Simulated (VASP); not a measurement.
# ScB2 (P6/mmm) in VASP: further runs, part 2 of 3

VASP 6.6.1.

### Step 3. Single point, PBEsol (10.28 Å³/atom)

File INCAR:

```
ALGO = Normal
EDIFF = 1E-7
ENCUT = 520
GGA = PS
ISIF = 2
ISMEAR = -1
LASPH = T
LCHARG = F
LREAL = F
LWAVE = F
NBANDS = 16
NELM = 60
PREC = Accurate
SIGMA = 0.03
```

File KPOINTS:

```
k-points
0
Gamma
  12 12 9
```

File POSCAR:

```
ScB2
1.0
    3.1708615256      0.0000000000      0.0000000000
   -1.5854307628      2.7460466330      0.0000000000
    0.0000000000      0.0000000000      3.5433119376
Sc B
1 2
Direct
    0.0000000000      0.0000000000      0.0000000000
    0.3333333333      0.6666666667      0.5000000000
    0.6666666667      0.3333333333      0.5000000000
```

Potentials or basis: VASP PAW PBE potentials, release 64 (Sc_sv, B).

Launch:

```sh
$ cat potpaw_PBE.64/Sc_sv/POTCAR potpaw_PBE.64/B/POTCAR > POTCAR
$ mpirun -np 1 vasp_std > vasp.out
```

OUTCAR:

```text
EDIFF = 1E-7
   ENCUT = 520
   GGA = PS
   ISIF = 2
   ISMEAR = -1
   LASPH = T
   LREAL = F
   NELM = 60
   PREC = Accurate

 ion  position               nearest neighbor table
   1  0.000  0.000  0.000-   2 2.55   3 2.55   2 2.55   3 2.55   2 2.55   2 2.55   3 2.55   3 2.55
                             3 2.55   3 2.55   2 2.55   2 2.55
   2  0.333  0.667  0.500-   3 1.83   3 1.83   3 1.83   1 2.55   1 2.55   1 2.55   1 2.55   1 2.55
                             1 2.55
   3  0.667  0.333  0.500-   2 1.83   2 1.83   2 1.83   1 2.55   1 2.55   1 2.55   1 2.55   1 2.55
                             1 2.55

  LATTYP: Found a hexagonal cell.
 ALAT       =     3.1708615256
 C/A-ratio  =     1.1174603208

  Lattice vectors:

 A1 = (   3.1708615256,   0.0000000000,   0.0000000000)
 A2 = (  -1.5854307628,   2.7460466330,   0.0000000000)
 A3 = (   0.0000000000,   0.0000000000,   3.5433119376)

Analysis of symmetry for initial positions (statically):
=====================================================================
 Subroutine PRICEL returns:
 Original cell was already a primitive cell.

 Routine SETGRP: Setting up the symmetry group for a
 hexagonal supercell.

 Subroutine GETGRP returns: Found 24 space group operations
 (whereof 24 operations were pure point group operations)
 out of a pool of 24 trial point group operations.

The static configuration has the point symmetry D_6h.

Analysis of symmetry for dynamics (positions and initial velocities):
=====================================================================
 Subroutine PRICEL returns:
 Original cell was already a primitive cell.

 Routine SETGRP: Setting up the symmetry group for a
 hexagonal supercell.

 Subroutine GETGRP returns: Found 24 space group operations
 (whereof 24 operations were pure point group operations)
 out of a pool of 24 trial point group operations.

The dynamic configuration has the point symmetry D_6h.
[... 113 lines left out ...]
   NUPDOWN=      -1.0000    fix difference up-down
   EMIN   =  10.00;   EMAX   =-10.00  energy-range for DOS
   EFERMI =   0.00;   METHOD = LEGACY
   ISMEAR =    -1;   SIGMA  =   0.03  broadening in eV -4-tet -1-fermi 0-gaus
   EFERMI_NEDOS =   21; number of points for ismear=-14 and -15
   IALGO  =     38    algorithm
   IMIX   =      4    mixing-type and parameters
     AMIX     =   0.40;   BMIX     =  1.00
     AMIX_MAG =   1.60;   BMIX_MAG =  1.00
  volume/ion in A,a.u.               =      10.28        69.40
  Fermi-wavevector in a.u.,A,eV,Ry     =   1.342125  2.536248 24.508166  1.801299
  Thomas-Fermi vector in A             =   2.470304
   LORBIT       =      0    0 simple, 1 ext, 2 COOP (PROOUT), +10 PAW based schemes
   GGA     = PS    functional components
   LHFCALC =     F    Hartree Fock is set to
   AEXX    =    0.0000 exact exchange contribution
   IVDW    =     0    specifies the selected vdW correction
   LEPSILON=     F    determine dielectric tensor
   LRPA    =     F    only Hartree local field effects (RPA)
 non-spin polarized calculation
  energy-cutoff  :      520.00
  volume of cell :       30.85
 maximum number of plane-waves:       852
 NGX is ok and might be reduce to    24
   NGX = 11   NGY = 11   NGZ = 13

 number of electron      17.0000000 magnetization

 Free energy of the ion-electron system (eV)
  ---------------------------------------------------
  ext. energy  EPLUGINS =         0.00000000
  ---------------------------------------------------
  free energy    TOTEN  =       -23.31680892 eV

  energy without entropy =      -23.31484759  energy(sigma->0) =      -23.31582825

 E-fermi :   5.7434     XC(G=0): -11.9119

 val. band max:        5.7297804164   @ k =   0.2500  -0.0000   0.0000
 cond. band min:       5.7621603094   @ k =   0.1667   0.1667   0.4444
 fundamental gap:      0.0323798930
 Fermi energy:         5.7433754870

 k-point     1 :       0.0000    0.0000    0.0000
  band No.  band energies     occupation
      1     -42.3732      2.00000
      2     -21.1901      2.00000
      3     -20.8930      2.00000
      4     -20.8930      2.00000
      5      -5.7500      2.00000
      6       4.1871      2.00000
[... 433 lines left out ...]
      3     -21.1428      2.00000
      4     -20.9722      2.00000
      5      -3.8013      2.00000
      6       0.7418      2.00000
[... 8 lines left out ...]
     15      13.2603      0.00000
     16      15.5295      0.00000

 [... further k-points ...]
[... 5 lines left out ...]
  --------------------------------------------------------------------------------------
  -------------------------------------------------------------------------------------
  Total       -1.5734383     -1.5734383     -1.4064725     -0.0000000      0.0000000     -0.0000000
  in kB      -81.7082166    -81.7082166    -73.0377301     -0.0000000      0.0000000     -0.0000000
  external PRESSURE =     -78.8180544 kB  Pullay stress =       0.0000000 kB

 VOLUME and BASIS-vectors are now :
 -----------------------------------------------------------------------------
  energy-cutoff  :      520.00
  volume of cell :       30.85
      direct lattice vectors                 reciprocal lattice vectors
     3.170861526  0.000000000  0.000000000     0.315371703  0.182079938  0.000000000
    -1.585430763  2.746046633  0.000000000     0.000000000  0.364159876  0.000000000
     0.000000000  0.000000000  3.543311938     0.000000000  0.000000000  0.282221836

 POSITION                                       TOTAL-FORCE (eV/Angst)
 -----------------------------------------------------------------------------------
      0.00000      0.00000      0.00000         0.000000      0.000000      0.000000
     -0.00000      1.83070      1.77166        -0.000000     -0.000000      0.000000
      1.58543      0.91535      1.77166         0.000000      0.000000     -0.000000
 -----------------------------------------------------------------------------------
    total drift:                               -0.000000      0.000000     -0.000000

  FREE ENERGIE OF THE ION-ELECTRON SYSTEM (eV)
  ---------------------------------------------------
  free  energy   TOTEN  =       -23.3168089173 eV

  energy  without entropy=      -23.3148475866  energy(sigma->0) =      -23.31582825
```

It took 16 s on 1 thread of Intel Xeon 6975P-C (Granite Rapids), shared host; peak memory 0.17 GiB.

What came out:

- Free energy: -23.3168 eV
- Pressure: -7.9 GPa
- Band gap on the k mesh: zero (an odd number of electrons rules out a gap without spin polarisation)

Levels at points of the mesh, in eV from the Fermi level:
```csv
k point,band 5,band 6,band 7,band 8,band 9,band 10,band 11,band 12,band 13,band 14
"(0.00, 0.00, 0.00)",-11.49,-1.56,-0.87,-0.87,-0.45,3.99,3.99,4.75,4.75,6.43
"(0.50, 0.00, 0.00)",-7.63,-7.48,-1.88,-1.86,-0.43,3.34,3.59,4.93,5.14,7.21
```

Caveat: the cell stands under tension; the PAW data sets were made with another functional, which shifts forces and pressure a little.

### Step 4. Single point, PBEsol (10.69 Å³/atom)

This run uses another cell than the first one, of 10.69 Å³/atom.

File INCAR:

```
SYSTEM = ScB2
PREC     = Accurate       ! precision mode
ENCUT    = 520            ! plane-wave cutoff, eV
EDIFF    = 1E-6           ! SCF threshold, eV
ISMEAR   = -1             ! smearing method
SIGMA    = 0.03           ! smearing width, eV
LREAL    = .False.        ! projectors in reciprocal space
LASPH    = .True.         ! aspherical terms in the spheres
NELM     = 100            ! most SCF steps
ALGO     = Normal         ! electronic algorithm
ISIF     = 2              ! what is computed and relaxed
LWAVE    = .False.        ! write WAVECAR
LCHARG   = .True.         ! write CHGCAR
GGA      = PS             ! functional
LELF     = .True.         ! ELF
LVHAR    = .True.       
NBANDS   = 16             ! bands
```

File KPOINTS:

```
Automatic mesh
0
Gamma
  12 12 9
  0 0 0
```

File POSCAR:

```
ScB2
1.0
    3.2117803809      0.0000000000      0.0000000000
   -1.6058901905      2.7814834013      0.0000000000
    0.0000000000      0.0000000000      3.5890371349
Sc B
1 2
Direct
    0.0000000000      0.0000000000      0.0000000000
    0.3333333333      0.6666666667      0.5000000000
    0.6666666667      0.3333333333      0.5000000000
```

Launch:

```sh
$ cat potpaw_PBE.64/Sc_sv/POTCAR potpaw_PBE.64/B/POTCAR > POTCAR
$ mpirun -np 1 vasp_std > vasp.out
```

Run time: 16 s. Hardware: 1 thread of Intel Xeon 6975P-C (Granite Rapids), shared host; peak memory 0.17 GiB.

It converged, with:

- Free energy: -23.2343 eV
- Pressure: -14.0 GPa
- Band gap on the k mesh: zero (an odd number of electrons rules out a gap without spin polarisation)

Stress tensor (GPa, compression positive):
```
-14.68   0.00   0.00
  0.00 -14.68   0.00
  0.00   0.00 -12.54
```

Levels at points of the mesh, in eV from the Fermi level:
| k point | band 6 | band 7 | band 8 | band 9 | band 10 | band 11 | band 12 | band 13 |
| --- | --- | --- | --- | --- | --- | --- | --- | --- |
| (0.00, 0.00, 0.00) | -1.58 | -0.86 | -0.86 | -0.43 | 3.81 | 3.81 | 4.54 | 4.54 |
| (0.50, 0.00, 0.00) | -7.36 | -1.87 | -1.80 | -0.41 | 3.20 | 3.46 | 4.70 | 4.89 |

Caveat: the cell stands under tension; the PAW data sets were made with another functional, which shifts forces and pressure a little.

(Continued in part 3 of 3.)

The gap in the log of VASP goes by the Fermi energy; the results here count the filled bands.